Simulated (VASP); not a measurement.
# MnSb with r2SCAN + rVV10: from relaxation to properties, part 11 of 13

Aim: relax MnSb, then compute properties on the relaxed cell. The start is a cell from a database of measured crystal structures.

VASP 6.6.1, plane waves and PAW; the level of theory is named at each step.

So far, moment of the cell, from the last line of the log (μB): step 2 (magnetic start: ferromagnetic) 7.32; step 8 (relaxing cell and atoms (r2SCAN + rVV10)) 7.51; step 9 (single point with fields (r2SCAN + rVV10)) 7.32; step 11 (total and projected DOS (r2SCAN + rVV10)) 7.42; step 12 (volume scan with r2SCAN + rVV10) 7.16.

The database entry behind the starting cell differs from later determinations by our own check (a about 0.5 % long), so it need not match the best structure at ambient conditions.

## 13. Volume scan with r2SCAN + rVV10 (run 2)

Level of this step: r2SCAN with rVV10, spin-polarised from a ferromagnetic start; plane waves and PAW (Mn_pv, Sb) (VASP).

INCAR

```
SYSTEM = MnSb
PREC = Accurate
ENCUT = 400
EDIFF = 1E-06
NELM = 100
ISMEAR = 0
SIGMA = 0.05
LREAL = .FALSE.
ALGO = Normal
METAGGA = R2SCAN
LUSE_VDW = .TRUE.
IVDW_NL = 2
BPARAM = 11.95
CPARAM = 0.0093
LASPH = .TRUE.
NBANDS = 31
ISPIN = 2
MAGMOM = 3.799 3.799 -0.184 -0.184
LMAXMIX = 4
LORBIT = 11
LWAVE = .FALSE.
LCHARG = .FALSE.
KPAR = 8
ISIF = 2
```

POSCAR

```
MnSb
1.0
    4.0717601904      0.0000000000      0.0000000000
   -2.0358800952      3.5262477630      0.0000000000
    0.0000000000      0.0000000000      5.7183404847
Mn Sb
2 2
Direct
    0.0000000000      0.0000000000      0.0000000000
    0.0000000000      0.0000000000      0.5000000000
    0.3333333333      0.6666666667      0.2500000000
    0.6666666667      0.3333333333      0.7500000000
```

KPOINTS

```
Automatic mesh
0
Gamma
8 8 5
0 0 0
```

PAW data sets: Mn_pv and Sb (PBE family, release 64).

Command:

```bash
$ mpirun -np 8 vasp_std
```

Output:

```text
[... set-up lines as in an earlier step ...]
 entering main loop
       N       E                     dE             d eps       ncg     rms          rms(c)
Total rVV10 correction in eV:      0.9845492    45.3024011
Total rVV10 correction in eV:      0.9845492    45.3024011
Total rVV10 correction in eV:      0.9845492    45.3024011
Total rVV10 correction in eV:      0.9845492    45.3024011
Total rVV10 correction in eV:      0.9845492    45.3024011
Total rVV10 correction in eV:      0.9845492    45.3024011
Total rVV10 correction in eV:      0.9845492    45.3024011
Total rVV10 correction in eV:      0.9845492    45.3024011
DAV:   1     0.236023535094E+03    0.23602E+03   -0.16785E+04  4216   0.997E+02
DAV:   2    -0.729329327255E+02   -0.30896E+03   -0.29545E+03  3965   0.315E+02
DAV:   3    -0.877305517754E+02   -0.14798E+02   -0.14564E+02  4425   0.802E+01
DAV:   4    -0.879692355241E+02   -0.23868E+00   -0.23850E+00  4078   0.103E+01
DAV:   5    -0.879754089521E+02   -0.61734E-02   -0.61734E-02  4365   0.175E+00    0.153E+01
Total rVV10 correction in eV:      0.9461924    45.3024082
Total rVV10 correction in eV:      0.9461924    45.3024082
Total rVV10 correction in eV:      0.9461924    45.3024082
Total rVV10 correction in eV:      0.9461924    45.3024082
Total rVV10 correction in eV:      0.9461924    45.3024082
Total rVV10 correction in eV:      0.9461924    45.3024082
Total rVV10 correction in eV:      0.9461924    45.3024082
Total rVV10 correction in eV:      0.9461924    45.3024082
DAV:   6    -0.823713465785E+02    0.56041E+01   -0.24074E+01  4042   0.521E+01    0.186E+01
Total rVV10 correction in eV:      0.9598106    45.3024097
Total rVV10 correction in eV:      0.9598106    45.3024097
Total rVV10 correction in eV:      0.9598106    45.3024097
Total rVV10 correction in eV:      0.9598106    45.3024097
Total rVV10 correction in eV:      0.9598106    45.3024097
Total rVV10 correction in eV:      0.9598106    45.3024097
Total rVV10 correction in eV:      0.9598106    45.3024097
Total rVV10 correction in eV:      0.9598106    45.3024097
DAV:   7    -0.807605910122E+02    0.16108E+01   -0.52700E+00  4077   0.258E+01    0.625E+00
Total rVV10 correction in eV:      0.9585838    45.3024090
Total rVV10 correction in eV:      0.9585838    45.3024090
Total rVV10 correction in eV:      0.9585838    45.3024090
Total rVV10 correction in eV:      0.9585838    45.3024090
Total rVV10 correction in eV:      0.9585838    45.3024090
Total rVV10 correction in eV:      0.9585838    45.3024090
Total rVV10 correction in eV:      0.9585838    45.3024090
Total rVV10 correction in eV:      0.9585838    45.3024090
DAV:   8    -0.809780938874E+02   -0.21750E+00   -0.35969E-01  4043   0.401E+00    0.379E+00
Total rVV10 correction in eV:      0.9575546    45.3024090
Total rVV10 correction in eV:      0.9575546    45.3024090
Total rVV10 correction in eV:      0.9575546    45.3024090
Total rVV10 correction in eV:      0.9575546    45.3024090
Total rVV10 correction in eV:      0.9575546    45.3024090
Total rVV10 correction in eV:      0.9575546    45.3024090
Total rVV10 correction in eV:      0.9575546    45.3024090
Total rVV10 correction in eV:      0.9575546    45.3024090
DAV:   9    -0.809637980473E+02    0.14296E-01   -0.13924E-01  3935   0.279E+00    0.186E+00
Total rVV10 correction in eV:      0.9576981    45.3024090
Total rVV10 correction in eV:      0.9576981    45.3024090
Total rVV10 correction in eV:      0.9576981    45.3024090
Total rVV10 correction in eV:      0.9576981    45.3024090
Total rVV10 correction in eV:      0.9576981    45.3024090
Total rVV10 correction in eV:      0.9576981    45.3024090
Total rVV10 correction in eV:      0.9576981    45.3024090
Total rVV10 correction in eV:      0.9576981    45.3024090
DAV:  10    -0.809972057734E+02   -0.33408E-01   -0.36491E-02  3930   0.155E+00    0.756E-01
Total rVV10 correction in eV:      0.9576334    45.3024090
Total rVV10 correction in eV:      0.9576334    45.3024090
Total rVV10 correction in eV:      0.9576334    45.3024090
Total rVV10 correction in eV:      0.9576334    45.3024090
Total rVV10 correction in eV:      0.9576334    45.3024090
Total rVV10 correction in eV:      0.9576334    45.3024090
Total rVV10 correction in eV:      0.9576334    45.3024090
Total rVV10 correction in eV:      0.9576334    45.3024090
DAV:  11    -0.810011567275E+02   -0.39510E-02   -0.65682E-03  4273   0.585E-01    0.159E-01
Total rVV10 correction in eV:      0.9577164    45.3024090
Total rVV10 correction in eV:      0.9577164    45.3024090
Total rVV10 correction in eV:      0.9577164    45.3024090
Total rVV10 correction in eV:      0.9577164    45.3024090
Total rVV10 correction in eV:      0.9577164    45.3024090
Total rVV10 correction in eV:      0.9577164    45.3024090
Total rVV10 correction in eV:      0.9577164    45.3024090
Total rVV10 correction in eV:      0.9577164    45.3024090
DAV:  12    -0.810013394567E+02   -0.18273E-03   -0.68805E-04  3951   0.147E-01    0.782E-02
Total rVV10 correction in eV:      0.9578268    45.3024090
Total rVV10 correction in eV:      0.9578268    45.3024090
Total rVV10 correction in eV:      0.9578268    45.3024090
Total rVV10 correction in eV:      0.9578268    45.3024090
Total rVV10 correction in eV:      0.9578268    45.3024090
Total rVV10 correction in eV:      0.9578268    45.3024090
Total rVV10 correction in eV:      0.9578268    45.3024090
Total rVV10 correction in eV:      0.9578268    45.3024090
DAV:  13    -0.810013750971E+02   -0.35640E-04   -0.80420E-05  4245   0.502E-02    0.357E-02
Total rVV10 correction in eV:      0.9578802    45.3024090
Total rVV10 correction in eV:      0.9578802    45.3024090
Total rVV10 correction in eV:      0.9578802    45.3024090
Total rVV10 correction in eV:      0.9578802    45.3024090
Total rVV10 correction in eV:      0.9578802    45.3024090
Total rVV10 correction in eV:      0.9578802    45.3024090
Total rVV10 correction in eV:      0.9578802    45.3024090
Total rVV10 correction in eV:      0.9578802    45.3024090
DAV:  14    -0.810014086854E+02   -0.33588E-04   -0.26158E-05  3944   0.399E-02    0.186E-02
Total rVV10 correction in eV:      0.9579127    45.3024090
Total rVV10 correction in eV:      0.9579127    45.3024090
Total rVV10 correction in eV:      0.9579127    45.3024090
Total rVV10 correction in eV:      0.9579127    45.3024090
Total rVV10 correction in eV:      0.9579127    45.3024090
Total rVV10 correction in eV:      0.9579127    45.3024090
Total rVV10 correction in eV:      0.9579127    45.3024090
Total rVV10 correction in eV:      0.9579127    45.3024090
DAV:  15    -0.810014017533E+02    0.69321E-05   -0.57311E-06  4112   0.161E-02    0.645E-03
Total rVV10 correction in eV:      0.9579218    45.3024090
Total rVV10 correction in eV:      0.9579218    45.3024090
Total rVV10 correction in eV:      0.9579218    45.3024090
Total rVV10 correction in eV:      0.9579218    45.3024090
Total rVV10 correction in eV:      0.9579218    45.3024090
Total rVV10 correction in eV:      0.9579218    45.3024090
Total rVV10 correction in eV:      0.9579218    45.3024090
Total rVV10 correction in eV:      0.9579218    45.3024090
DAV:  16    -0.810014024877E+02   -0.73442E-06   -0.46919E-07  2049   0.502E-03
Total rVV10 correction in eV:      0.9579361    45.3024090
Total rVV10 correction in eV:      0.9579361    45.3024090
Total rVV10 correction in eV:      0.9579361    45.3024090
Total rVV10 correction in eV:      0.9579361    45.3024090
Total rVV10 correction in eV:      0.9579361    45.3024090
Total rVV10 correction in eV:      0.9579361    45.3024090
Total rVV10 correction in eV:      0.9579361    45.3024090
Total rVV10 correction in eV:      0.9579361    45.3024090
Total rVV10 correction in eV:      0.9579326    45.3024090
Total rVV10 correction in eV:      0.9579326    45.3024090
Total rVV10 correction in eV:      0.9579326    45.3024090
Total rVV10 correction in eV:      0.9579326    45.3024090
Total rVV10 correction in eV:      0.9579326    45.3024090
Total rVV10 correction in eV:      0.9579326    45.3024090
Total rVV10 correction in eV:      0.9579326    45.3024090
Total rVV10 correction in eV:      0.9579326    45.3024090
   1 F= -.81001402E+02 E0= -.81000932E+02  d E =-.940205E-03  mag=     7.1890
```

Wall time 2.3 min (8 MPI ranks of Intel Xeon Platinum 8175M at 2.50GHz (Skylake/Cascade Lake), shared host); peak memory 3.1 GiB; 18 min of CPU time.

OUTCAR, selected parts (step 13):

```text
   ENCUT  =  400.0 eV  29.40 Ry    5.42 a.u.   6.64  6.64  9.33*2*pi/ulx,y,z

   NELECT =      36.0000    total number of electrons

 E-fermi :   8.3968

 spin component 1
 k-point     1 :       0.0000    0.0000    0.0000
  band No.  band energies     occupation
    ...
     15       4.8138      1.00000
     16       4.8140      1.00000
     17       5.5638      1.00000
     18       5.5639      1.00000
     19       7.0032      1.00000
     20       8.8247      0.00000
     21       8.8247      0.00000
     22      10.5576      0.00000
     23      10.5576      0.00000
     24      11.1980      0.00000
    ...

 k-point     2 :       0.1250    0.0000    0.0000
  band No.  band energies     occupation
    ...
     17       5.5316      1.00000
     18       5.5629      1.00000
     19       6.9607      1.00000
     20       7.5090      1.00000
     21       8.2098      1.00000
     22       9.7081      0.00000
     23      10.9215      0.00000
     24      11.0878      0.00000
     25      12.7522      0.00000
     26      13.7930      0.00000
    ...

  Total        1.2370492      1.2370492      0.6437152      0.0000000      0.0000000      0.0000000
  in kB       24.1397371     24.1397371     12.5614360      0.0000000      0.0000000      0.0000000
  external PRESSURE =      20.2803034 kB  Pullay stress =       0.0000000 kB

 POSITION                                       TOTAL-FORCE (eV/Angst)
 -----------------------------------------------------------------------------------
      0.00000      0.00000      0.00000         0.000000      0.000000      0.000000
      0.00000      0.00000      2.85917         0.000000      0.000000      0.000000
     -0.00000      2.35083      1.42959        -0.000000     -0.000000     -0.000000
      2.03588      1.17542      4.28876        -0.000000      0.000000     -0.000000
 -----------------------------------------------------------------------------------
    total drift:                               -0.000000      0.000000     -0.000000

  FREE ENERGIE OF THE ION-ELECTRON SYSTEM (eV)
  ---------------------------------------------------
  free  energy   TOTEN  =       -81.0014024877 eV

  energy  without entropy=      -81.0004622825  energy(sigma->0) =      -81.00093239

 magnetization (x)
# of ion       s       p       d       tot
------------------------------------------
    1        0.042   0.034   3.642   3.719
    2        0.042   0.034   3.642   3.719
    3        0.012  -0.193   0.005  -0.176
    4        0.012  -0.193   0.005  -0.176
--------------------------------------------------
tot          0.108  -0.319   7.296   7.085

[... 5 parts as in an earlier step ...]

[... 16 further parts left out ...]
```

This step gave:

```yaml
free_energy_toten: -81.0014 eV
energy_at_zero_smearing: -81.0009 eV
fermi_energy: 8.397 eV
pressure: 2.028 GPa
moment_of_the_cell_from_the_last_line_of_the_log: 7.189 μB
```

The pressure falls from 3.93 to 2.03 GPa.

The run ends at a pressure of 2.03 GPa.

## 14. Volume scan with r2SCAN + rVV10 (run 3)

INCAR is that of step 13.

POSCAR

```
MnSb
1.0
    4.0998421826      0.0000000000      0.0000000000
   -2.0499210913      3.5505674816      0.0000000000
    0.0000000000      0.0000000000      5.7577785618
Mn Sb
2 2
Direct
    0.0000000000      0.0000000000      0.0000000000
    0.0000000000      0.0000000000      0.5000000000
    0.3333333333      0.6666666667      0.2500000000
    0.6666666667      0.3333333333      0.7500000000
```

KPOINTS is that of step 13.

Command:

```bash
$ mpirun -np 8 vasp_std
```

Output:

```text
[... set-up lines as in an earlier step ...]
 entering main loop
       N       E                     dE             d eps       ncg     rms          rms(c)
Total rVV10 correction in eV:      0.9941310    45.3024011
Total rVV10 correction in eV:      0.9941310    45.3024011
Total rVV10 correction in eV:      0.9941310    45.3024011
Total rVV10 correction in eV:      0.9941310    45.3024011
Total rVV10 correction in eV:      0.9941310    45.3024011
Total rVV10 correction in eV:      0.9941310    45.3024011
Total rVV10 correction in eV:      0.9941310    45.3024011
Total rVV10 correction in eV:      0.9941310    45.3024011
DAV:   1     0.235824411347E+03    0.23582E+03   -0.16806E+04  4200   0.988E+02
DAV:   2    -0.727805131248E+02   -0.30860E+03   -0.29450E+03  3993   0.314E+02
DAV:   3    -0.877966675163E+02   -0.15016E+02   -0.14787E+02  4424   0.804E+01
DAV:   4    -0.880399739025E+02   -0.24331E+00   -0.24312E+00  4044   0.103E+01
DAV:   5    -0.880462637127E+02   -0.62898E-02   -0.62897E-02  4480   0.175E+00    0.150E+01
Total rVV10 correction in eV:      0.9557692    45.3024081
[...]
Total rVV10 correction in eV:      0.9673532    45.3024088
Total rVV10 correction in eV:      0.9673532    45.3024088
Total rVV10 correction in eV:      0.9673532    45.3024088
Total rVV10 correction in eV:      0.9673532    45.3024088
DAV:  18    -0.810177549469E+02    0.71940E-07   -0.47622E-08  1902   0.155E-03
Total rVV10 correction in eV:      0.9673532    45.3024088
Total rVV10 correction in eV:      0.9673532    45.3024088
Total rVV10 correction in eV:      0.9673532    45.3024088
Total rVV10 correction in eV:      0.9673532    45.3024088
Total rVV10 correction in eV:      0.9673532    45.3024088
Total rVV10 correction in eV:      0.9673532    45.3024088
Total rVV10 correction in eV:      0.9673532    45.3024088
Total rVV10 correction in eV:      0.9673532    45.3024088
Total rVV10 correction in eV:      0.9673536    45.3024088
Total rVV10 correction in eV:      0.9673536    45.3024088
Total rVV10 correction in eV:      0.9673536    45.3024088
Total rVV10 correction in eV:      0.9673536    45.3024088
Total rVV10 correction in eV:      0.9673536    45.3024088
Total rVV10 correction in eV:      0.9673536    45.3024088
Total rVV10 correction in eV:      0.9673536    45.3024088
Total rVV10 correction in eV:      0.9673536    45.3024088
   1 F= -.81017755E+02 E0= -.81017201E+02  d E =-.110818E-02  mag=     7.2166
```

Wall time 2.6 min (8 MPI ranks); peak memory 3.2 GiB.

Parts of OUTCAR (step 14):

```text
  Total        0.3355857      0.3355857     -0.2095270      0.0000000      0.0000000      0.0000000
  in kB        6.4149633      6.4149633     -4.0052590      0.0000000      0.0000000      0.0000000
  external PRESSURE =       2.9415558 kB  Pullay stress =       0.0000000 kB

 POSITION                                       TOTAL-FORCE (eV/Angst)
 -----------------------------------------------------------------------------------
      0.00000      0.00000      0.00000         0.000000      0.000000     -0.000000
      0.00000      0.00000      2.87889         0.000000      0.000000     -0.000000
     -0.00000      2.36704      1.43944         0.000000     -0.000000      0.000000
      2.04992      1.18352      4.31833        -0.000000      0.000000      0.000000
 -----------------------------------------------------------------------------------
    total drift:                               -0.000000      0.000000     -0.000000

  FREE ENERGIE OF THE ION-ELECTRON SYSTEM (eV)
  ---------------------------------------------------
  free  energy   TOTEN  =       -81.0177549469 eV

  energy  without entropy=      -81.0166467644  energy(sigma->0) =      -81.01720086

 magnetization (x)
# of ion       s       p       d       tot
------------------------------------------
    1        0.043   0.033   3.673   3.748
    2        0.043   0.033   3.673   3.748
    3        0.012  -0.200   0.005  -0.183
    4        0.012  -0.200   0.005  -0.183
--------------------------------------------------
tot          0.108  -0.334   7.355   7.130

[... 1 part as in an earlier step ...]

[... 2 further parts left out ...]
[key lines of the parts left out:]
E-fermi :   8.1425
```

Spin moment in the PAW sphere by atom:

```
atom  spin moment in the PAW sphere (μB)
 Mn1                                3.75
 Mn2                                3.75
 Sb3                               -0.18
 Sb4                               -0.18
```

The pressure falls from 2.03 to 0.29 GPa.

The run ends at a pressure of 0.29 GPa.

## 15. Volume scan with r2SCAN + rVV10 (run 4)

INCAR is that of step 14.

POSCAR

```
MnSb
1.0
    4.1275446593      0.0000000000      0.0000000000
   -2.0637723296      3.5745585302      0.0000000000
    0.0000000000      0.0000000000      5.7966836512
Mn Sb
2 2
Direct
    0.0000000000      0.0000000000      0.0000000000
    0.0000000000      0.0000000000      0.5000000000
    0.3333333333      0.6666666667      0.2500000000
    0.6666666667      0.3333333333      0.7500000000
```

KPOINTS is that of step 14.

Command:

```bash
$ mpirun -np 8 vasp_std
```

Output:

```text
[... set-up lines as in an earlier step ...]
 entering main loop
       N       E                     dE             d eps       ncg     rms          rms(c)
Total rVV10 correction in eV:      1.0035292    45.3024011
Total rVV10 correction in eV:      1.0035292    45.3024011
Total rVV10 correction in eV:      1.0035292    45.3024011
Total rVV10 correction in eV:      1.0035292    45.3024011
Total rVV10 correction in eV:      1.0035292    45.3024011
Total rVV10 correction in eV:      1.0035292    45.3024011
Total rVV10 correction in eV:      1.0035292    45.3024011
Total rVV10 correction in eV:      1.0035292    45.3024011
DAV:   1     0.227155920994E+03    0.22716E+03   -0.16863E+04  4208   0.973E+02
DAV:   2    -0.734518836105E+02   -0.30061E+03   -0.28734E+03  4035   0.310E+02
DAV:   3    -0.878594194123E+02   -0.14408E+02   -0.14172E+02  4431   0.782E+01
DAV:   4    -0.880944486233E+02   -0.23503E+00   -0.23477E+00  4029   0.101E+01
DAV:   5    -0.881004664812E+02   -0.60179E-02   -0.60178E-02  4390   0.172E+00    0.148E+01
Total rVV10 correction in eV:      0.9651294    45.3024040
[...]
Total rVV10 correction in eV:      0.9767172    45.3024043
Total rVV10 correction in eV:      0.9767172    45.3024043
Total rVV10 correction in eV:      0.9767172    45.3024043
Total rVV10 correction in eV:      0.9767172    45.3024043
DAV:  19    -0.810183116272E+02    0.35563E-06   -0.12002E-08  1902   0.708E-04
Total rVV10 correction in eV:      0.9767161    45.3024043
Total rVV10 correction in eV:      0.9767161    45.3024043
Total rVV10 correction in eV:      0.9767161    45.3024043
Total rVV10 correction in eV:      0.9767161    45.3024043
Total rVV10 correction in eV:      0.9767161    45.3024043
Total rVV10 correction in eV:      0.9767161    45.3024043
Total rVV10 correction in eV:      0.9767161    45.3024043
Total rVV10 correction in eV:      0.9767161    45.3024043
Total rVV10 correction in eV:      0.9767169    45.3024043
Total rVV10 correction in eV:      0.9767169    45.3024043
Total rVV10 correction in eV:      0.9767169    45.3024043
Total rVV10 correction in eV:      0.9767169    45.3024043
Total rVV10 correction in eV:      0.9767169    45.3024043
Total rVV10 correction in eV:      0.9767169    45.3024043
Total rVV10 correction in eV:      0.9767169    45.3024043
Total rVV10 correction in eV:      0.9767169    45.3024043
   1 F= -.81018312E+02 E0= -.81017086E+02  d E =-.245189E-02  mag=     7.3192
```

The job ended after 3.4 min (8 MPI ranks; peak memory 3.2 GiB).

From OUTCAR (step 15):

```text
  Total       -0.3457239     -0.3457239     -0.6415875     -0.0000000      0.0000000      0.0000000
  in kB       -6.4765864     -6.4765864    -12.0191211     -0.0000000      0.0000000      0.0000000
  external PRESSURE =      -8.3240980 kB  Pullay stress =       0.0000000 kB

 POSITION                                       TOTAL-FORCE (eV/Angst)
 -----------------------------------------------------------------------------------
      0.00000      0.00000      0.00000         0.000000      0.000000      0.000000
      0.00000      0.00000      2.89834         0.000000      0.000000      0.000000
     -0.00000      2.38304      1.44917         0.000000     -0.000000     -0.000000
      2.06377      1.19152      4.34751        -0.000000      0.000000      0.000000
 -----------------------------------------------------------------------------------
    total drift:                               -0.000000      0.000000     -0.000000

  FREE ENERGIE OF THE ION-ELECTRON SYSTEM (eV)
  ---------------------------------------------------
  free  energy   TOTEN  =       -81.0183116272 eV

  energy  without entropy=      -81.0158597329  energy(sigma->0) =      -81.01708568

[... 3 parts as in an earlier step ...]

[... 1 further part left out ...]
[key lines of the parts left out:]
E-fermi :   7.8999
```

The pressure falls from 0.29 to -0.83 GPa, so it vanishes between these two volumes.

(Part 11 of 13 ends here.)

[Lines on the potential files, build, host, timing and source positions are cut from VASP's logs without a mark.]

[Logs are printed without paths, hosts, clocks, repeated set-up lines and the standing remarks that a program may print on its own settings, such as how far it seeks lower states.]

[Hosts, paths, dates, database ids (printed as entryN), source tags and the programs' standing remarks are cut or masked in the printed files.]

[A measured line is paired with the nearest computed mode of its activity, which favours agreement.]

[In band tables of VASP the shares of atoms and orbitals are scaled to a sum of 1 inside the atoms' spheres.]
